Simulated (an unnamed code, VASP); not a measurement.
# TiBrO: VASP beside the unnamed code, part 2 of 2

Aim: how closely do two programs agree when they are given the same cell, functional and k mesh? The cell is taken from a series of runs on this material, whose earlier steps may have relaxed, scaled, displaced or heated it; both programs get it as it stands.

VASP 6.6.1 and the unnamed code.

So far: The starting structure; the unnamed code: single point, PBEsol.

**3. VASP: single point, PBEsol**

Level of this step: VASP Kohn-Sham DFT of a periodic cell, PBEsol, VASP PAW PBE potentials, recommended, spin-polarised from an antiferromagnetic start; plane waves and PAW (Br, Ti_sv, O) (VASP).

The same cell, functional, mesh and smearing now go to VASP, with its own data sets.

Lines of VASP's logs that name or quote its potential files are left out.

The input, INCAR:

```
ALGO = Normal
EDIFF = 1E-6
ENCUT = 520
GGA = PS
ISIF = 2
ISMEAR = 0
ISPIN = 2
LASPH = True
LCHARG = False
LMAXMIX = 4
LORBIT = 11
LREAL = False
LWAVE = False
MAGMOM = 0 0 0 0 1 1 -1 -1 0 0 0 0
NBANDS = 66
NELM = 150
PREC = Accurate
SIGMA = 0.02
```

The input, POSCAR:

```
TiBrO
1.0
    6.9740000000      0.0000000000      0.0000000000
    0.0000000000      3.7870000000      0.0000000000
    0.0000000000      0.0000000000      8.5290000000
Br Ti O
4 4 4
Direct
    0.2500000000      0.5000000000      0.3280000000
    0.0000000000      0.0000000000      0.6720000000
    0.7500000000      0.5000000000      0.3280000000
    0.5000000000      0.0000000000      0.6720000000
    0.0000000000      0.5000000000      0.1108000000
    0.2500000000      0.0000000000      0.8892000000
    0.5000000000      0.5000000000      0.1108000000
    0.7500000000      0.0000000000      0.8892000000
    0.2500000000      0.5000000000      0.9450000000
    0.0000000000      0.0000000000      0.0550000000
    0.7500000000      0.5000000000      0.9450000000
    0.5000000000      0.0000000000      0.0550000000
```

The input, KPOINTS:

```
k-points
0
Gamma
  3 5 3
```

The projector-augmented-wave data sets are Br, Ti_sv and O (PBE family, release 64).

Launch:

```sh
mpirun -np 1 vasp_std > vasp.out
```

Numbers of over 12 decimals in the logs are rounded to 6 here.

The log of the run:

```text
[banner, memory and clock lines left out]
POSCAR found type information on POSCAR BrTiO
 POSCAR found :  3 types and      12 ions
|                                                                             |
|                                                                             |
|     You enforced a specific xc type in the INCAR file but a different       |
|     [... a line on the potential file left out ...]
|     I HOPE YOU KNOW WHAT YOU ARE DOING!                                     |
|                                                                             |

 LDA part: xc-table for (Slater+PW92), standard interpolation
 POSCAR, INCAR and KPOINTS ok, starting setup
 FFT: planning ... GRIDC
 FFT: planning ... GRID_SOFT
 FFT: planning ... GRID
 WAVECAR not read
 entering main loop
N       E                     dE             d eps       ncg     rms          rms(c)
DAV:   1     0.133901828875E+04    0.13390E+04   -0.47277E+04  3960   0.159E+03
DAV:   2     0.132719080291E+03   -0.12063E+04   -0.11498E+04  4096   0.482E+02
DAV:   3    -0.836426368150E+02   -0.21636E+03   -0.21054E+03  5674   0.189E+02
DAV:   4    -0.102351367509E+03   -0.18709E+02   -0.18527E+02  5860   0.530E+01
DAV:   5    -0.104047922884E+03   -0.16966E+01   -0.16942E+01  6384   0.127E+01    0.323E+01
DAV:   6    -0.874111419212E+02    0.16637E+02   -0.98515E+01  5892   0.571E+01    0.137E+01
DAV:   7    -0.872402571034E+02    0.17088E+00   -0.14820E+01  5536   0.206E+01    0.877E+00
DAV:   8    -0.870771879937E+02    0.16307E+00   -0.20916E+00  5138   0.767E+00    0.281E+00
DAV:   9    -0.870679554414E+02    0.92326E-02   -0.23588E-01  6056   0.276E+00    0.111E+00
DAV:  10    -0.870769553669E+02   -0.89999E-02   -0.90983E-02  5384   0.159E+00    0.747E-01
DAV:  11    -0.870784155579E+02   -0.14602E-02   -0.91643E-03  5128   0.597E-01    0.434E-01
DAV:  12    -0.870778214707E+02    0.59409E-03   -0.49285E-03  5640   0.450E-01    0.248E-01
DAV:  13    -0.870781393076E+02   -0.31784E-03   -0.16349E-03  5672   0.235E-01    0.177E-01
DAV:  14    -0.870780745892E+02    0.64718E-04   -0.46578E-04  5280   0.144E-01    0.654E-02
DAV:  15    -0.870780822275E+02   -0.76383E-05   -0.11713E-04  5816   0.592E-02    0.139E-02
DAV:  16    -0.870780937413E+02   -0.11514E-04   -0.19195E-05  4872   0.223E-02    0.956E-03
DAV:  17    -0.870780979495E+02   -0.42082E-05   -0.48492E-06  4056   0.106E-02    0.456E-03
DAV:  18    -0.870780990463E+02   -0.10969E-05   -0.11561E-06  2768   0.554E-03    0.258E-03
DAV:  19    -0.870780994073E+02   -0.36099E-06   -0.41309E-07  2496   0.351E-03
   1 F= -.87078099E+02 E0= -.87076363E+02  d E =-.347317E-02  mag=    -0.0000
```

Hardware: 1 MPI rank of an x86-64 processor (model not recorded), shared host.

From OUTCAR (step 3):

```text
 ion  position               nearest neighbor table
   1  0.250  0.500  0.328-   5 2.54   7 2.54
   2  0.000  0.000  0.672-   6 2.54   8 2.54
   3  0.750  0.500  0.328-   5 2.54   7 2.54
   4  0.500  0.000  0.672-   6 2.54   8 2.54
   5  0.000  0.500  0.111-  10 1.95  10 1.95  11 2.24   9 2.24   1 2.54   3 2.54
   6  0.250  0.000  0.889-   9 1.95   9 1.95  12 2.24  10 2.24   2 2.54   4 2.54
   7  0.500  0.500  0.111-  12 1.95  12 1.95   9 2.24  11 2.24   1 2.54   3 2.54
   8  0.750  0.000  0.889-  11 1.95  11 1.95  12 2.24  10 2.24   2 2.54   4 2.54
   9  0.250  0.500  0.945-   6 1.95   6 1.95   7 2.24   5 2.24
  10  0.000  0.000  0.055-   5 1.95   5 1.95   8 2.24   6 2.24
  11  0.750  0.500  0.945-   8 1.95   8 1.95   5 2.24   7 2.24
  12  0.500  0.000  0.055-   7 1.95   7 1.95   8 2.24   6 2.24

   2 primitive cells build up your supercell.

   2 primitive cells build up your supercell.

   2 primitive cells build up your supercell.

The overall configuration has the point symmetry C_1h.
 The point group associated with its full space group is C_2h.

----------------------------------------------------------------------------------------

  volume of cell :     112.6277

  direct lattice vectors                    reciprocal lattice vectors
     3.487000000  0.000000000  0.000000000     0.286779467  0.000000000  0.000000000
     0.000000000  3.787000000  0.000000000     0.000000000  0.264061262  0.000000000
     0.000000000  0.000000000  8.529000000     0.000000000  0.000000000  0.117247040

 k-point    14 :       0.3333    0.4000    0.3333
  band No.  band energies     occupation
      1     -53.5886      1.00000
      2     -53.5837      1.00000
      3     -52.8954      1.00000
      4     -52.8903      1.00000
      5     -30.2243      1.00000
      6     -30.2129      1.00000
      7     -29.9488      1.00000
      8     -29.9458      1.00000
      9     -29.8934      1.00000
     10     -29.8621      1.00000
     11     -29.8033      1.00000
     12     -29.7944      1.00000
     13     -29.0857      1.00000
     14     -29.0748      1.00000
     15     -29.0058      1.00000
     16     -28.9840      1.00000
     17     -14.8129      1.00000
     18     -14.7141      1.00000
     19     -14.5890      1.00000
     20     -14.5764      1.00000
     21     -11.2453      1.00000
     22     -11.1758      1.00000
     23     -11.0541      1.00000
     24     -11.0143      1.00000
     25      -2.8043      1.00000
     26      -2.6767      1.00000
     27      -2.5229      1.00000
     28      -2.0270      1.00000
     29      -1.6892      1.00000
     30      -1.6515      1.00000
     31      -1.3350      1.00000
     32      -1.1586      1.00000
     33      -0.9713      1.00000
     34      -0.9036      1.00000
     35      -0.8092      1.00000
     36      -0.5663      1.00000
     37      -0.3653      1.00000
     38      -0.2616      1.00000
     39      -0.0511      1.00000
     40       0.1976      1.00000
     41       0.4915      1.00000
     42       0.5996      1.00000
     43       0.7727      1.00000
     44       0.8428      1.00000
     45       0.8704      1.00000
     46       0.9469      1.00000
     47       1.1166      1.00000
     48       1.2444      1.00000
     49       4.5298      1.00000
     50       4.6589      1.00000
     51       5.2092      0.00000
     52       5.2935      0.00000
     53       5.5591      0.00000
     54       5.5841      0.00000
[...]
61       6.6801      0.00000
     62       6.7471      0.00000

 k-point    15 :       0.3333   -0.4000   -0.3333
  band No.  band energies     occupation
      1     -53.5886      1.00000
      2     -53.5837      1.00000
      3     -52.8954      1.00000
      4     -52.8903      1.00000
      5     -30.2243      1.00000
      6     -30.2129      1.00000
      7     -29.9488      1.00000
      8     -29.9458      1.00000
      9     -29.8934      1.00000
     10     -29.8621      1.00000
     11     -29.8033      1.00000
     12     -29.7944      1.00000
     13     -29.0856      1.00000
     14     -29.0748      1.00000
     15     -29.0058      1.00000
     16     -28.9840      1.00000
     17     -14.8129      1.00000
     18     -14.7141      1.00000
     19     -14.5890      1.00000
     20     -14.5764      1.00000
     21     -11.2453      1.00000
     22     -11.1758      1.00000
     23     -11.0541      1.00000
     24     -11.0143      1.00000
     25      -2.8043      1.00000
     26      -2.6767      1.00000
     27      -2.5229      1.00000
     28      -2.0271      1.00000
     29      -1.6893      1.00000
     30      -1.6512      1.00000
     31      -1.3344      1.00000
     32      -1.1603      1.00000
     33      -0.9686      1.00000
     34      -0.9054      1.00000
     35      -0.8093      1.00000
     36      -0.5665      1.00000
     37      -0.3654      1.00000
     38      -0.2615      1.00000
     39      -0.0510      1.00000
     40       0.1979      1.00000
     41       0.4912      1.00000
     42       0.5997      1.00000
     43       0.7720      1.00000
     44       0.8438      1.00000
     45       0.8702      1.00000
     46       0.9469      1.00000
     47       1.1167      1.00000
     48       1.2443      1.00000
     49       4.5281      1.00000
     50       4.6570      1.00000
     51       5.2065      0.00000
     52       5.3118      0.00000
     53       5.5304      0.00000
     54       5.5845      0.00000
[...]
62       6.7432      0.00000
 [bands above 62 left out]

------------------------ aborting loop because EDIFF is reached ----------------------------------------

  FORCE on cell =-STRESS in cart. coord.  units (eV):
  Direction    XX          YY          ZZ          XY          YZ          ZX
  --------------------------------------------------------------------------------------
  augment   257.74684   246.43992   262.72286    -0.00000     0.00000    -0.05259
  -------------------------------------------------------------------------------------
  Total       -5.6196341     -3.0160204     -3.2639188      0.0000000      0.0000000      0.0588899
  in kB      -39.9708387    -21.4520842    -23.2153142      0.0000000      0.0000000      0.4188672
  external PRESSURE =     -28.2127457 kB  Pullay stress =       0.0000000 kB

 VOLUME and BASIS-vectors are now :
 -----------------------------------------------------------------------------
  energy-cutoff  :      520.00
  volume of cell :      225.26
      direct lattice vectors                 reciprocal lattice vectors
     6.974000000  0.000000000  0.000000000     0.143389733  0.000000000  0.000000000
     0.000000000  3.787000000  0.000000000     0.000000000  0.264061262  0.000000000
     0.000000000  0.000000000  8.529000000     0.000000000  0.000000000  0.117247040

 POSITION                                       TOTAL-FORCE (eV/Angst)
 -----------------------------------------------------------------------------------
      1.74350      1.89350      2.79751         0.002197     -0.000000     -0.162503
      0.00000      0.00000      5.73149        -0.002197      0.000000      0.162503
      5.23050      1.89350      2.79751         0.002197     -0.000000     -0.162503
      3.48700      0.00000      5.73149        -0.002197      0.000000      0.162503
      0.00000      1.89350      0.94501         0.022087      0.000000     -0.447643
      1.74350      0.00000      7.58399        -0.022087     -0.000000      0.447643
      3.48700      1.89350      0.94501         0.022087      0.000000     -0.447643
      5.23050      0.00000      7.58399        -0.022087      0.000000      0.447643
      1.74350      1.89350      8.05991         0.029171     -0.000000      0.109679
      0.00000      0.00000      0.46909        -0.029171      0.000000     -0.109679
      5.23050      1.89350      8.05991         0.029171     -0.000000      0.109679
      3.48700      0.00000      0.46909        -0.029171      0.000000     -0.109679
 -----------------------------------------------------------------------------------
    total drift:                                0.000000     -0.000000     -0.000000

  FREE ENERGIE OF THE ION-ELECTRON SYSTEM (eV)
  ---------------------------------------------------
  free  energy   TOTEN  =       -87.0780994073 eV

  energy  without entropy=      -87.0746262345  energy(sigma->0) =      -87.07636282

 total charge
# of ion       s       p       d       tot
------------------------------------------
    1        1.607   3.246   0.022   4.875
    2        1.607   3.246   0.022   4.875
    3        1.607   3.246   0.022   4.875
    4        1.607   3.246   0.022   4.875
    5        2.168   6.167   1.864  10.199
    6        2.168   6.167   1.864  10.199
    7        2.168   6.167   1.864  10.199
    8        2.168   6.167   1.864  10.199
    9        1.559   3.471   0.000   5.030
   10        1.559   3.471   0.000   5.030
   11        1.559   3.471   0.000   5.030
   12        1.559   3.471   0.000   5.030
--------------------------------------------------
tot         21.332  51.538   7.547  80.417

 magnetization (x)
# of ion       s       p       d       tot
------------------------------------------
    1        0.000   0.000   0.000   0.000
    2        0.000   0.000   0.000   0.000
    3       -0.000  -0.000  -0.000  -0.000
    4       -0.000  -0.000  -0.000  -0.000
    5        0.004   0.006   0.701   0.710
    6        0.004   0.006   0.701   0.710
    7       -0.004  -0.006  -0.701  -0.710
    8       -0.004  -0.006  -0.701  -0.710
    9       -0.001  -0.019   0.000  -0.020
   10       -0.001  -0.019   0.000  -0.020
   11        0.001   0.019   0.000   0.020
   12        0.001   0.019   0.000   0.020
--------------------------------------------------
tot          0.000   0.000  -0.000  -0.000
```

The run ends at a pressure of -2.82 GPa, with forces up to 0.45 eV/Å.

**4. Comparison**

Known differences besides the potentials themselves: the cutoff is 420 eV in the unnamed code and 520 eV in VASP; the unnamed code makes its cores anew for this functional, VASP keeps those of its PBE data sets; site moments are counted in spheres of each program's own size. Total energies have different zeros and are not compared.

Compared:

```csv
quantity,unnamed code,VASP,difference
moment on Ti8 (μB),-0.54,-0.71,+0.17
moment on Ti7 (μB),-0.54,-0.71,+0.17
moment on Ti6 (μB),0.54,0.71,-0.17
moment on Ti5 (μB),0.54,0.71,-0.17
```

**5. Results**

| Quantity | Value |
| --- | --- |
| difference in moment on Ti8 (single point, PBEsol) | 0.17 μB |

In words: The difference in moment on Ti8 is 0.17 μB (single point, PBEsol). Such differences can come from data sets, numerical settings and the points named under the comparisons, not from the functional's error against experiment.

[Lines on the potential files, build, host, timing and source positions are cut from VASP's logs without a mark.]

[Logs are printed without paths, hosts, clocks, repeated set-up lines and the standing remarks that a program may print on its own settings, such as how far it seeks lower states.]

[Hosts, paths, dates, database ids (printed as entryN), source tags and the programs' standing remarks are cut or masked in the printed files.]

[VASP runs that did not converge can be left out without a line of their own.]
